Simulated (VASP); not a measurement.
# ZrTiSe4 (P2/m) in VASP: single point with PBEsol

Aim: the single point of ZrTiSe4 with PBEsol.

All numbers are computed with VASP 6.6.1; they aren't measurements. Logs are shortened: lines on timing, memory, paths and dates and some standing lists are left out, and cuts for length are marked.

## (1) The cell of the first run

The structure is monoclinic, space group P2/m (No. 10). Conventional cell: a = 6.170 Å, b = 3.711 Å, c = 6.272 Å, α = 90.00°, β = 90.00°, γ = 90.00°. Within 3.4 Å of Se (site symmetry m) lie 1 Ti at 2.58 Å and 2 Zr at 2.64 Å. Se (site symmetry m) has 1 Zr at 2.58 Å and 2 Ti at 2.64 Å within 3.4 Å. Within 3.4 Å of Ti (site symmetry 2/m) lie 6 Se at 2.58 to 2.64 Å. Zr (site symmetry 2/m) has 6 Se at 2.58 to 2.64 Å within 3.4 Å.

## (2) Single point, PBEsol

POSCAR reads:

```
ZrTiSe4
1.0
    6.1704590000      0.0000000000      0.0000000000
    0.0000000000      3.7113790000      0.0000000000
    0.0000000000      0.0000000000      6.2716140000
Se Ti Zr
4 1 1
Direct
    0.2500000000      0.0000000000      0.3300000000
    0.7500000000      0.0000000000      0.6700000000
    0.2500000000      0.5000000000      0.8300000000
    0.7500000000      0.5000000000      0.1700000000
    0.0000000000      0.0000000000      0.0000000000
    0.0000000000      0.5000000000      0.5000000000
```

INCAR.step1 reads:

```
SYSTEM = ZrTiSe4
ALGO = Normal
EDIFF = 1E-6
ENCUT = 520
GGA = PS
ISIF = 2
ISMEAR = -1
LASPH = .TRUE.
LCHARG = .TRUE.
LMAXMIX = 4
LREAL = .FALSE.
LWAVE = .FALSE.
NBANDS = 33
NELM = 60
PREC = Accurate
SIGMA = 0.1
```

KPOINTS.step1 reads:

```
k-points
0
G
  6 9 5
  0 0 0
```

INCAR.step2 reads:

```
SYSTEM = ZrTiSe4
ALGO = Normal
EDIFF = 1E-6
ENCUT = 520
GGA = PS
ICHARG = 11
ISIF = 2
ISMEAR = -5
LASPH = .TRUE.
LCHARG = .FALSE.
LMAXMIX = 4
LORBIT = 11
LREAL = .FALSE.
LWAVE = .FALSE.
NEDOS = 1001
NELM = 60
PREC = Accurate
SIGMA = 0.1
```

KPOINTS.step2 reads:

```
k-points
0
G
  9 14 8
  0 0 0
```

Potentials or basis: VASP PAW PBE potentials, release 64 (Se, Ti_sv, Zr_sv).

On the command line:

```bash
cat potpaw_PBE.64/Se/POTCAR potpaw_PBE.64/Ti_sv/POTCAR potpaw_PBE.64/Zr_sv/POTCAR > POTCAR
cp INCAR.step1 INCAR
cp KPOINTS.step1 KPOINTS
mpirun -np 1 vasp_std > vasp.out
cp INCAR.step2 INCAR
cp KPOINTS.step2 KPOINTS
mpirun -np 1 vasp_std > vasp.out
```

OUTCAR:

```text
SYSTEM = ZrTiSe4
   EDIFF = 1E-6
   ENCUT = 520
   GGA = PS
   ICHARG = 11
   ISIF = 2
   ISMEAR = -5
   LASPH = .TRUE.
   LORBIT = 11
   LREAL = .FALSE.
   NELM = 60
   PREC = Accurate

 ion  position               nearest neighbor table
   1  0.250  0.000  0.330-   5 2.58   6 2.64   6 2.64
   2  0.750  0.000  0.670-   5 2.58   6 2.64   6 2.64
   3  0.250  0.500  0.830-   6 2.58   5 2.64   5 2.64
   4  0.750  0.500  0.170-   6 2.58   5 2.64   5 2.64
   5  0.000  0.000  0.000-   1 2.58   2 2.58   3 2.64   4 2.64   3 2.64   4 2.64
   6  0.000  0.500  0.500-   3 2.58   4 2.58   1 2.64   2 2.64   1 2.64   2 2.64

  LATTYP: Found a simple orthorhombic cell.
 ALAT       =     3.7113790000
 B/A-ratio  =     1.6625785187
 C/A-ratio  =     1.6898338865

  Lattice vectors:

 A1 = (   0.0000000000,  -3.7113790000,   0.0000000000)
 A2 = (   6.1704590000,   0.0000000000,   0.0000000000)
 A3 = (   0.0000000000,   0.0000000000,   6.2716140000)

Analysis of symmetry for initial positions (statically):
=====================================================================
 Subroutine PRICEL returns:
 Original cell was already a primitive cell.

 Routine SETGRP: Setting up the symmetry group for a
 simple orthorhombic supercell.

 Subroutine GETGRP returns: Found  4 space group operations
 (whereof  4 operations were pure point group operations)
 out of a pool of  8 trial point group operations.

The static configuration has the point symmetry C_2h.

Analysis of symmetry for dynamics (positions and initial velocities):
=====================================================================
 Subroutine PRICEL returns:
 Original cell was already a primitive cell.

 Routine SETGRP: Setting up the symmetry group for a
 simple orthorhombic supercell.

 Subroutine GETGRP returns: Found  4 space group operations
 (whereof  4 operations were pure point group operations)
 out of a pool of  8 trial point group operations.

The dynamic configuration has the point symmetry C_2h.

 Subroutine INISYM returns: Found  4 space group operations
 (whereof  4 operations are pure point group operations),
 and found     1 'primitive' translations

----------------------------------------------------------------------------------------

                                     Primitive cell

  volume of cell :     143.6257
[... 105 lines left out ...]
   ISIF   =      2    stress and relaxation
   ISYM   =      2    0-nonsym 1-usesym 2-fastsym
   POTIM  = 0.5000    time-step for ionic-motion
   TEBEG  =    0.0;   TEEND  =   0.0 temperature during run
   PSTRESS=    0.0 pullay stress
   NELECT =      48.0000    total number of electrons
   NUPDOWN=      -1.0000    fix difference up-down
   EMIN   =  10.00;   EMAX   =-10.00  energy-range for DOS
   EFERMI =   0.00;   METHOD = LEGACY
   ISMEAR =    -5;   SIGMA  =   0.10  broadening in eV -4-tet -1-fermi 0-gaus
   EFERMI_NEDOS =   21; number of points for ismear=-14 and -15
   IALGO  =     38    algorithm
   IMIX   =      4    mixing-type and parameters
     AMIX     =   0.40;   BMIX     =  1.00
     AMIX_MAG =   1.60;   BMIX_MAG =  1.00
  volume/ion in A,a.u.               =      23.94       161.54
  Fermi-wavevector in a.u.,A,eV,Ry     =   1.136086  2.146891 17.560923  1.290691
  Thomas-Fermi vector in A             =   2.272791
   LORBIT       =     11    0 simple, 1 ext, 2 COOP (PROOUT), +10 PAW based schemes
   GGA     = PS    functional components
   LHFCALC =     F    Hartree Fock is set to
   AEXX    =    0.0000 exact exchange contribution
   IVDW    =     0    specifies the selected vdW correction
   LEPSILON=     F    determine dielectric tensor
   LRPA    =     F    only Hartree local field effects (RPA)
 non-spin polarized calculation
 Fermi weights with tetrahedron method with Bloechl corrections
  energy-cutoff  :      520.00
  volume of cell :      143.63
 maximum number of plane-waves:      3904
 NGX is ok and might be reduce to    48

 number of electron      47.9999997 magnetization

 Free energy of the ion-electron system (eV)
  ---------------------------------------------------
  ext. energy  EPLUGINS =         0.00000000
  ---------------------------------------------------
  free energy    TOTEN  =       -39.95914619 eV

  energy without entropy =      -39.95914619  energy(sigma->0) =      -39.95914619

 E-fermi :   4.3352     XC(G=0):  -9.8219

 val. band max:        4.4142969586   @ k =   0.1111   0.0000   0.0000
 cond. band min:       4.2866490532   @ k =   0.4444   0.0000  -0.1250
 fundamental gap:     -0.1276479054
 Fermi energy:         4.3351752781

 k-point     1 :       0.0000    0.0000    0.0000
  band No.  band energies     occupation
      1     -53.3184      2.00000
      2     -44.7640      2.00000
      3     -29.6455      2.00000
      4     -29.6452      2.00000
      5     -29.6164      2.00000
      6     -22.9214      2.00000
[... 733 lines left out ...]
     27       5.3777      0.00000
     28       6.3440      0.00000

 [... further k-points ...]
[... 5 lines left out ...]
  --------------------------------------------------------------------------------------
  -------------------------------------------------------------------------------------
  Total       -0.4115563     -2.7087982     -0.3766954      0.0000000      0.0000000      1.3121905
  in kB       -4.5910048    -30.2172633     -4.2021233      0.0000000      0.0000000     14.6377854
  external PRESSURE =     -13.0034638 kB  Pullay stress =       0.0000000 kB

 VOLUME and BASIS-vectors are now :
 -----------------------------------------------------------------------------
  energy-cutoff  :      520.00
  volume of cell :      143.63
      direct lattice vectors                 reciprocal lattice vectors
     6.170459000  0.000000000  0.000000000     0.162062498  0.000000000  0.000000000
     0.000000000  3.711379000  0.000000000     0.000000000  0.269441628  0.000000000
     0.000000000  0.000000000  6.271614000     0.000000000  0.000000000  0.159448589

 POSITION                                       TOTAL-FORCE (eV/Angst)
 -----------------------------------------------------------------------------------
      1.54261      0.00000      2.06963         0.352894     -0.000000     -0.575637
      4.62784      0.00000      4.20198        -0.352894      0.000000      0.575637
      1.54261      1.85569      5.20544         0.007094     -0.000000      1.013608
      4.62784      1.85569      1.06617        -0.007094     -0.000000     -1.013608
      0.00000      0.00000      0.00000         0.000000     -0.000000      0.000000
      0.00000      1.85569      3.13581         0.000000     -0.000000      0.000000
 -----------------------------------------------------------------------------------
    total drift:                               -0.000000      0.000000      0.000000

  FREE ENERGIE OF THE ION-ELECTRON SYSTEM (eV)
  ---------------------------------------------------
  free  energy   TOTEN  =       -39.9591461920 eV

  energy  without entropy=      -39.9591461920  energy(sigma->0) =      -39.95914619

 total charge

# of ion       s       p       d       tot
------------------------------------------
    1        1.468   2.391   0.032   3.891
    2        1.468   2.391   0.032   3.891
    3        1.470   2.361   0.030   3.862
    4        1.470   2.361   0.030   3.862
    5        2.168   6.136   1.737  10.042
    6        2.184   6.020   1.565   9.769
--------------------------------------------------
tot         10.228  21.662   3.427  35.317
```

OSZICAR.step1:

```text
N       E                     dE             d eps       ncg     rms          rms(c)
DAV:   1     0.446333537137E+03    0.44633E+03   -0.21869E+04  5280   0.137E+03
DAV:   2     0.167050985409E+01   -0.44466E+03   -0.42393E+03  6094   0.361E+02
DAV:   3    -0.422223030628E+02   -0.43893E+02   -0.42607E+02  8178   0.105E+02
DAV:   4    -0.449711130675E+02   -0.27488E+01   -0.27400E+01  8067   0.217E+01
DAV:   5    -0.451089562786E+02   -0.13784E+00   -0.13782E+00  7726   0.369E+00    0.208E+01
DAV:   6    -0.426986870799E+02    0.24103E+01   -0.15914E+01  7689   0.343E+01    0.191E+01
DAV:   7    -0.413650912695E+02    0.13336E+01   -0.22454E+01  7265   0.400E+01    0.941E+00
DAV:   8    -0.402063554060E+02    0.11587E+01   -0.18150E+00  6091   0.951E+00    0.404E+00
DAV:   9    -0.399851518431E+02    0.22120E+00   -0.46153E-01  8032   0.543E+00    0.123E+00
DAV:  10    -0.399828565452E+02    0.22953E-02   -0.65800E-02  6433   0.153E+00    0.568E-01
DAV:  11    -0.399812080025E+02    0.16485E-02   -0.49752E-03  7207   0.512E-01    0.245E-01
DAV:  12    -0.399810955659E+02    0.11244E-03   -0.85362E-04  6447   0.238E-01    0.553E-02
DAV:  13    -0.399811084573E+02   -0.12891E-04   -0.64502E-05  6479   0.537E-02    0.178E-02
DAV:  14    -0.399811106863E+02   -0.22290E-05   -0.14215E-05  6137   0.181E-02    0.638E-03
DAV:  15    -0.399811110106E+02   -0.32438E-06   -0.97275E-07  3062   0.569E-03
   1 F= -.39981111E+02 E0= -.39959160E+02  d E =-.439019E-01
```

Run time: 11 min. Hardware: 1 thread of AMD EPYC 9R45 (Zen 5), shared host; peak memory 1.1 GiB.

Results:

```yaml
Valence_electrons_inside_the_program's_atomic_spheres: Se 3.89, 3.86 (each value once); Ti 10.04; Zr 9.77
```

Caveat: the PAW data sets were made with another functional, which shifts forces and pressure a little; this functional lacks dispersion, which binds layers or chains, so the pressure and a relaxed spacing across them are unreliable.
